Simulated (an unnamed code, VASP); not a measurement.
**Cross-check of Ga14Ge17O55 (amorphous 29Ga2O3-71GeO2 (mol %)) between VASP and the unnamed code**

Wanted: the spread between two codes on one cell, functional and k mesh. Of the first pair: The structure shown is the start of the unnamed-code relaxation below; VASP solves that cell, so the two are compared at the walk's first step.

Calculated with the unnamed code; plane waves, with VASP 6.6.1 beside it; PBE.

## (1) The structure

The cell holds 86 atoms: 14 Ga, 17 Ge and 55 O. Cell: a = 10.537 Å, b = 10.391 Å, c = 10.299 Å, α = 88.2°, β = 90.3°, γ = 89.5°. As first built, before any earlier steps moved the atoms or strained the cell (in the runner's words): 86 atoms (14 Fe, 17 Ge, 55 O) placed at random at 4.41 g/cm^3, melted at 5000 K for 10 ps at fixed volume with the Morse and Coulomb pair potential with partial charges (Pedone, Malavasi, Menziani, Cormack and Segre, J. Phys. Chem. B 110, 11780 (2006)). Quenched from 5000 K to 300 K at 100 K/ps and fixed volume, held 5 ps, then minimised at fixed cell. Then Fe was replaced by Ga and the cell scaled by 1.006 (the potential has no terms for the new elements, so the cell is a start for a DFT relaxation).

## (2) the unnamed code: relaxation, PBE

The unnamed code runs on its PAW soft_1 files.

The two programs are compared at the cell with which this relaxation starts, whose forces are those of its first step.

The input, input.yaml:

```yaml
crystal:
  lattice:
    - [10.53711, 0.04906, -0.0256]
    - [0.04906, 10.38937, 0.16284]
    - [-0.0256, 0.16284, 10.29766]
  atoms:
    - { symbol: Ga, position: [0.23096, 0.45353, 0.78939] }
    - { symbol: Ga, position: [0.56174, 0.98442, 0.91079] }
    - { symbol: Ga, position: [0.28392, 0.56841, 0.45395] }
    - { symbol: Ga, position: [0.18912, 0.47464, 0.13784] }
    - { symbol: Ga, position: [0.89664, 0.39794, 0.23787] }
    - { symbol: Ga, position: [0.6392, 0.76246, 0.10247] }
    - { symbol: Ga, position: [0.96741, 0.6251, 0.43814] }
    - { symbol: Ga, position: [0.41774, 0.71945, 0.89643] }
    - { symbol: Ga, position: [0.96037, 0.35663, 0.59881] }
    - { symbol: Ga, position: [0.63824, 0.48501, 0.89102] }
    - { symbol: Ga, position: [0.57855, 0.67042, 0.41511] }
    - { symbol: Ga, position: [0.45736, 0.53939, 0.14481] }
    - { symbol: Ga, position: [0.77674, 0.62547, 0.67257] }
    - { symbol: Ga, position: [0.45806, 0.22264, 0.7526] }
    - { symbol: Ge, position: [0.77675, 0.87386, 0.44068] }
    - { symbol: Ge, position: [0.14196, 0.04537, 0.97947] }
    - { symbol: Ge, position: [0.66061, 0.24106, 0.14251] }
    - { symbol: Ge, position: [0.39382, 0.16549, 0.45016] }
    - { symbol: Ge, position: [0.36819, 0.24071, 0.02109] }
    - { symbol: Ge, position: [0.92115, 0.66831, 0.11291] }
    - { symbol: Ge, position: [0.86856, 0.16108, 0.99005] }
    - { symbol: Ge, position: [0.21478, 0.77819, 0.1391] }
    - { symbol: Ge, position: [0.10242, 0.24067, 0.36233] }
    - { symbol: Ge, position: [0.54661, 0.01181, 0.25264] }
    - { symbol: Ge, position: [0.8492, 0.85414, 0.85435] }
    - { symbol: Ge, position: [0.09646, 0.92554, 0.39552] }
    - { symbol: Ge, position: [0.66927, 0.3407, 0.47125] }
    - { symbol: Ge, position: [0.75518, 0.09594, 0.66795] }
    - { symbol: Ge, position: [0.17845, 0.08401, 0.64785] }
    - { symbol: Ge, position: [0.96552, 0.44784, 0.89565] }
    - { symbol: Ge, position: [0.47345, 0.53166, 0.65488] }
    - { symbol: O, position: [0.90077, 0.57472, 0.28211] }
    - { symbol: O, position: [0.80278, 0.77841, 0.16633] }
    - { symbol: O, position: [0.16298, 0.94154, 0.55402] }
    - { symbol: O, position: [0.05442, 0.44144, 0.73083] }
    - { symbol: O, position: [0.41512, 0.02109, 0.36662] }
    - { symbol: O, position: [0.79894, 0.01932, 0.52181] }
    - { symbol: O, position: [0.95465, 0.75474, 0.95188] }
    - { symbol: O, position: [0.52967, 0.91467, 0.1101] }
    - { symbol: O, position: [0.939, 0.27504, 0.88015] }
    - { symbol: O, position: [0.70013, 0.13326, 0.99267] }
    - { symbol: O, position: [0.54367, 0.38415, 0.75737] }
    - { symbol: O, position: [0.9804, 0.03634, 0.03377] }
    - { symbol: O, position: [0.54041, 0.23132, 0.50013] }
    - { symbol: O, position: [0.85896, 0.03318, 0.79927] }
    - { symbol: O, position: [0.27222, 0.26407, 0.37863] }
    - { symbol: O, position: [0.43986, 0.87983, 0.83628] }
    - { symbol: O, position: [0.13033, 0.6418, 0.48722] }
    - { symbol: O, position: [0.30558, 0.29483, 0.84171] }
    - { symbol: O, position: [0.55898, 0.62812, 0.99148] }
    - { symbol: O, position: [0.34082, 0.68579, 0.07074] }
    - { symbol: O, position: [0.13801, 0.04901, 0.80722] }
    - { symbol: O, position: [0.20167, 0.88774, 0.00681] }
    - { symbol: O, position: [0.96723, 0.33735, 0.41301] }
    - { symbol: O, position: [0.87483, 0.52056, 0.55921] }
    - { symbol: O, position: [0.69613, 0.85661, 0.92921] }
    - { symbol: O, position: [0.57054, 0.63979, 0.24024] }
    - { symbol: O, position: [0.60494, 0.61998, 0.73509] }
    - { symbol: O, position: [0.12924, 0.48325, 0.95326] }
    - { symbol: O, position: [0.30891, 0.53243, 0.2773] }
    - { symbol: O, position: [0.35098, 0.40917, 0.0712] }
    - { symbol: O, position: [0.22536, 0.15824, 0.07157] }
    - { symbol: O, position: [0.09495, 0.65573, 0.15441] }
    - { symbol: O, position: [0.32597, 0.44597, 0.59802] }
    - { symbol: O, position: [0.8974, 0.5027, 0.05705] }
    - { symbol: O, position: [0.8434, 0.25571, 0.13675] }
    - { symbol: O, position: [0.05778, 0.07942, 0.32166] }
    - { symbol: O, position: [0.48284, 0.19213, 0.162] }
    - { symbol: O, position: [0.85355, 0.78494, 0.70053] }
    - { symbol: O, position: [0.71413, 0.36323, 0.3072] }
    - { symbol: O, position: [0.59591, 0.48996, 0.51026] }
    - { symbol: O, position: [0.59995, 0.08577, 0.72955] }
    - { symbol: O, position: [0.62635, 0.87481, 0.35454] }
    - { symbol: O, position: [0.61368, 0.39243, 0.05444] }
    - { symbol: O, position: [0.08464, 0.20827, 0.57193] }
    - { symbol: O, position: [0.80999, 0.50759, 0.82435] }
    - { symbol: O, position: [0.08372, 0.34524, 0.20931] }
    - { symbol: O, position: [0.68344, 0.10887, 0.26762] }
    - { symbol: O, position: [0.43009, 0.6653, 0.51725] }
    - { symbol: O, position: [0.34604, 0.13029, 0.62165] }
    - { symbol: O, position: [0.73452, 0.71409, 0.49687] }
    - { symbol: O, position: [0.94621, 0.83016, 0.4016] }
    - { symbol: O, position: [0.21316, 0.85065, 0.29488] }
    - { symbol: O, position: [0.78357, 0.26674, 0.60366] }
    - { symbol: O, position: [0.45642, 0.13368, 0.91688] }
    - { symbol: O, position: [0.35575, 0.58979, 0.79029] }
kpoints:
  mp_grid: { grid: [1, 1, 1] }
hamiltonian:
  xc: pbe
  pseudopotentials: { kind: paw, paw: { folder: soft_1 } }
scf:
  occupations: { method: fermi_dirac, width: 0.025 }
output:
  forces: true
  eigenvalues: true
  stress: true
relax:
  f_tol: 0.05
  max_steps: 70
```

Run with:

```
> dft run input.yaml --threads 4 --pin off --max-ram 8192MiB --backend cpu --events-out ev --progress --plain --runs-dir out
```

Numbers of over 12 decimals in the logs are rounded to 6 here.

Log:

```text
Warning: output.stress: scf.convergence.dr2_threshold = 1e-7 eV (the SCF's general default) is looser than the 8.6e-9 eV advised for a printed stress (1e-10 eV for each atom of the cell: 86). What an SCF threshold leaves in a stress goes as its square root, and in the free energy as the threshold itself, and one threshold admits the most on a small cell: [figures from the program's tests cut] Every solve of this run  [...]
Engine: dft, x86_64-unknown-linux-gnu
Pseudopotentials: kind: paw
Pseudopotential: Ga, paw, valence charge 13, recommended cutoff 420 eV (normal), soft_1/Ga.paw
Pseudopotential: Ge, paw, valence charge 14, recommended cutoff 420 eV (normal), soft_1/Ge.paw
Pseudopotential: O, paw, valence charge 6, recommended cutoff 420 eV (normal), soft_1/O.paw
Functional definition: PBE
  parameter kappa = 0.804
  parameter beta = 0.066725
  exchange = pbe_x(kappa = kappa, mu = beta*pi^2/3)
  correlation = pbe_c(beta = beta)
Crystal: 86 atoms, lattice volume = 1127.014 Å³
Basis set: ecut = 420 eV, 22045 PW (Γ), exchange–correlation on 144×144×144 points (8 copies of the dense FFT grid, shifted against one another)
Bands: 461, of which v1, the nominal top of the filled ones, is band 375 counted from 1 (374 counted from 0)
Symmetry: 1 space group operations
Space group: P1 (ITA 1), of the structure as read, at distance tolerance 1.0e-4 Å
k-points: 1
Non-local potential: Ga, projectors of the file, l = 0: 2, l = 1: 2, l = 2: 3, l = 3: 1
Non-local potential: Ge, projectors of the file, l = 0: 2, l = 1: 2, l = 2: 3, l = 3: 1
Non-local potential: O, projectors of the file, l = 0: 2, l = 1: 2, l = 2: 1
PAW form: soft (Blöchl's): semilocal exchange-correlation on the pseudo side does not see the compensation charge
PAW one-centre angular grid: Ga, 590 points (default); XC on 64 Gauss nodes
PAW one-centre angular grid: Ge, 590 points (default); XC on 64 Gauss nodes
PAW one-centre angular grid: O, 110 points (default); XC on 64 Gauss nodes
Initial density: superposition of atomic densities (chi_scale 0.1, normalization cell, long waves kept (reshape's long-wave potential 0.69 eV rms))
Initial wavefunctions: pseudopotential atomic-orbital guess
Functional: x = pbe(κ = 0.804, μ = 0.219515), c = pbe(β = 0.066725)
SCF iter   1: F=—  HF=-157208.372223 eV  |F-HF|=—  |Δ(HF+E_count)|=         —  Δρ=1.04e-1  dr2=7.85e1  ethr=3.10e-3  ⟨swp⟩=6.0  Hψ=1829  notcnv=0
preconditioner: auto → Resta (q_TF=auto, 2.549 Å⁻¹)  ε∞=3.3  [insulator: Δε(μ)=1.504 eV  Ē_g=20.046 eV  σ=0.025 eV  W_gap=1.00  n_scr=318 (ndim 8)  ℏωp=30.3 eV  f_vac=0.093  D(μ)=0.00/eV (n_scr^D=0)  ε∞_Penn≈3.3]
SCF iter   2: F=—  HF=-157188.135408 eV  |F-HF|=—  |Δ(HF+E_count)|=    2.02e1  Δρ=4.66e-2  dr2=1.39e1  ethr=3.10e-3  ⟨swp⟩=2.0  Hψ=821  notcnv=0  defer=80
SCF iter   3: F=—  HF=-157183.941369 eV  |F-HF|=—  |Δ(HF+E_count)|=    4.19e0  Δρ=1.58e-2  dr2=2.74e0  ethr=1.85e-3  ⟨swp⟩=4.0  Hψ=548  notcnv=0  defer=80
SCF iter   4: F=—  HF=-157183.443924 eV  |F-HF|=—  |Δ(HF+E_count)|=   4.97e-1  Δρ=5.25e-3  dr2=2.78e-1  ethr=3.65e-4  ⟨swp⟩=3.0  Hψ=775  notcnv=0  defer=80
SCF iter   5: F=—  HF=-157183.511683 eV  |F-HF|=—  |Δ(HF+E_count)|=   6.78e-2  Δρ=3.30e-3  dr2=1.01e-1  ethr=3.71e-5  ⟨swp⟩=3.0  Hψ=677  notcnv=0  defer=80
SCF iter   6: F=—  HF=-157183.539133 eV  |F-HF|=—  |Δ(HF+E_count)|=   2.75e-2  Δρ=1.32e-3  dr2=1.89e-2  ethr=1.34e-5  ⟨swp⟩=2.0  Hψ=706  notcnv=0  defer=80
SCF iter   7: F=—  HF=-157183.541780 eV  |F-HF|=—  |Δ(HF+E_count)|=   2.65e-3  Δρ=3.32e-4  dr2=2.29e-3  ethr=2.52e-6  ⟨swp⟩=2.0  Hψ=904  notcnv=0  defer=80
SCF iter   8: F=—  HF=-157183.543718 eV  |F-HF|=—  |Δ(HF+E_count)|=   1.94e-3  Δρ=2.67e-4  dr2=7.75e-4  ethr=3.05e-7  ⟨swp⟩=2.0  Hψ=756  notcnv=0  defer=80
SCF iter   9: F=—  HF=-157183.543846 eV  |F-HF|=—  |Δ(HF+E_count)|=   1.28e-4  Δρ=7.85e-5  dr2=8.06e-5  ethr=1.03e-7  ⟨swp⟩=2.0  Hψ=671  notcnv=0  defer=80
SCF iter  10: F=-157183.543906 eV  HF=-157183.543907 eV  |F-HF|=1.83e-6  |Δ(HF+E_count)|=   6.15e-5  Δρ=3.75e-5  dr2=1.61e-5  ethr=8.33e-9  ⟨swp⟩=12.0  Hψ=2300  notcnv=0
[...]
--- Relaxed structure (9 steps of the walk, 7 accepted, 0 SCFs on fresh bases) ---
  F+E_penalty+E_count = -157183.80691654 eV   max|allowed force component| = 1.999e-2 eV/Å
  atoms:
    - { symbol: Ga, position: [0.231008, 0.452714, 0.790938] }
    - { symbol: Ga, position: [0.559292, 0.983079, 0.910915] }
    - { symbol: Ga, position: [0.283263, 0.567242, 0.456078] }
    - { symbol: Ga, position: [0.185516, 0.471503, 0.137153] }
    - { symbol: Ga, position: [0.896122, 0.396823, 0.242190] }
    - { symbol: Ga, position: [0.637547, 0.760493, 0.101917] }
    - { symbol: Ga, position: [0.970921, 0.621902, 0.437134] }
    - { symbol: Ga, position: [0.418125, 0.717577, 0.897750] }
    - { symbol: Ga, position: [0.961397, 0.358005, 0.598914] }
    - { symbol: Ga, position: [0.638430, 0.485066, 0.889856] }
    - { symbol: Ga, position: [0.580442, 0.655821, 0.417351] }
    - { symbol: Ga, position: [0.444603, 0.549281, 0.148965] }
    - { symbol: Ga, position: [0.776165, 0.622880, 0.672862] }
    - { symbol: Ga, position: [0.460353, 0.221088, 0.752493] }
    - { symbol: Ge, position: [0.776677, 0.869970, 0.448989] }
    - { symbol: Ge, position: [0.144099, 0.049812, 0.975795] }
    - { symbol: Ge, position: [0.656702, 0.239389, 0.131356] }
    - { symbol: Ge, position: [0.396843, 0.164209, 0.449335] }
    - { symbol: Ge, position: [0.370289, 0.244778, 0.018141] }
    - { symbol: Ge, position: [0.920883, 0.665712, 0.108686] }
    - { symbol: Ge, position: [0.871673, 0.165493, 0.995644] }
    - { symbol: Ge, position: [0.208683, 0.782443, 0.136112] }
    - { symbol: Ge, position: [0.104131, 0.241204, 0.365454] }
    - { symbol: Ge, position: [0.555432, 0.00746282, 0.256318] }
    - { symbol: Ge, position: [0.844312, 0.853605, 0.852876] }
    - { symbol: Ge, position: [0.091305, 0.928613, 0.395308] }
    - { symbol: Ge, position: [0.671672, 0.338113, 0.472969] }
    - { symbol: Ge, position: [0.756023, 0.094784, 0.670032] }
    - { symbol: Ge, position: [0.180227, 0.085354, 0.645123] }
    - { symbol: Ge, position: [0.964916, 0.447032, 0.895187] }
    - { symbol: Ge, position: [0.472435, 0.528272, 0.657648] }
    - { symbol: O, position: [0.908130, 0.573464, 0.280623] }
    - { symbol: O, position: [0.800009, 0.768451, 0.163887] }
    - { symbol: O, position: [0.162591, 0.944897, 0.550560] }
    - { symbol: O, position: [0.054730, 0.438021, 0.732198] }
    - { symbol: O, position: [0.421638, 0.022722, 0.364060] }
    - { symbol: O, position: [0.793510, 0.018136, 0.523487] }
    - { symbol: O, position: [0.950076, 0.756596, 0.949906] }
    - { symbol: O, position: [0.534346, 0.915673, 0.112633] }
    - { symbol: O, position: [0.937115, 0.276118, 0.881988] }
    - { symbol: O, position: [0.705488, 0.131648, 0.991670] }
    - { symbol: O, position: [0.543094, 0.382538, 0.756063] }
    - { symbol: O, position: [0.984478, 0.042719, 0.032116] }
    - { symbol: O, position: [0.541010, 0.232112, 0.499468] }
    - { symbol: O, position: [0.859416, 0.029014, 0.796955] }
    - { symbol: O, position: [0.273880, 0.258957, 0.377637] }
    - { symbol: O, position: [0.438872, 0.877559, 0.839795] }
    - { symbol: O, position: [0.131281, 0.640628, 0.488309] }
    - { symbol: O, position: [0.310518, 0.297477, 0.842574] }
    - { symbol: O, position: [0.555368, 0.627550, 0.994642] }
    - { symbol: O, position: [0.339092, 0.693932, 0.072984] }
    - { symbol: O, position: [0.142309, 0.053824, 0.804613] }
    - { symbol: O, position: [0.198090, 0.891649, 0.00519769] }
    - { symbol: O, position: [0.973458, 0.342082, 0.415863] }
    - { symbol: O, position: [0.877602, 0.522574, 0.560240] }
[...]
- { symbol: O, position: [0.431876, 0.658491, 0.517735] }
    - { symbol: O, position: [0.347549, 0.130542, 0.619722] }
    - { symbol: O, position: [0.729181, 0.711570, 0.499515] }
    - { symbol: O, position: [0.944238, 0.829538, 0.406479] }
    - { symbol: O, position: [0.202786, 0.853383, 0.291474] }
    - { symbol: O, position: [0.785917, 0.264396, 0.603746] }
    - { symbol: O, position: [0.457226, 0.133068, 0.914988] }
    - { symbol: O, position: [0.356494, 0.588143, 0.792653] }
```

Wall time 98 s (4 threads of AMD EPYC 9R14 (Zen 4), shared host); peak memory 1.9 GiB.

(Continued in part 2 of 3.)

[Lines on the potential files, build, host, timing and source positions are cut from VASP's logs without a mark.]

[Logs are printed without paths, hosts, clocks, repeated set-up lines and the standing remarks that a program may print on its own settings, such as how far it seeks lower states.]

[Hosts, paths, dates, database ids (printed as entryN), source tags and the programs' standing remarks are cut or masked in the printed files.]

[VASP runs that did not converge can be left out without a line of their own.]
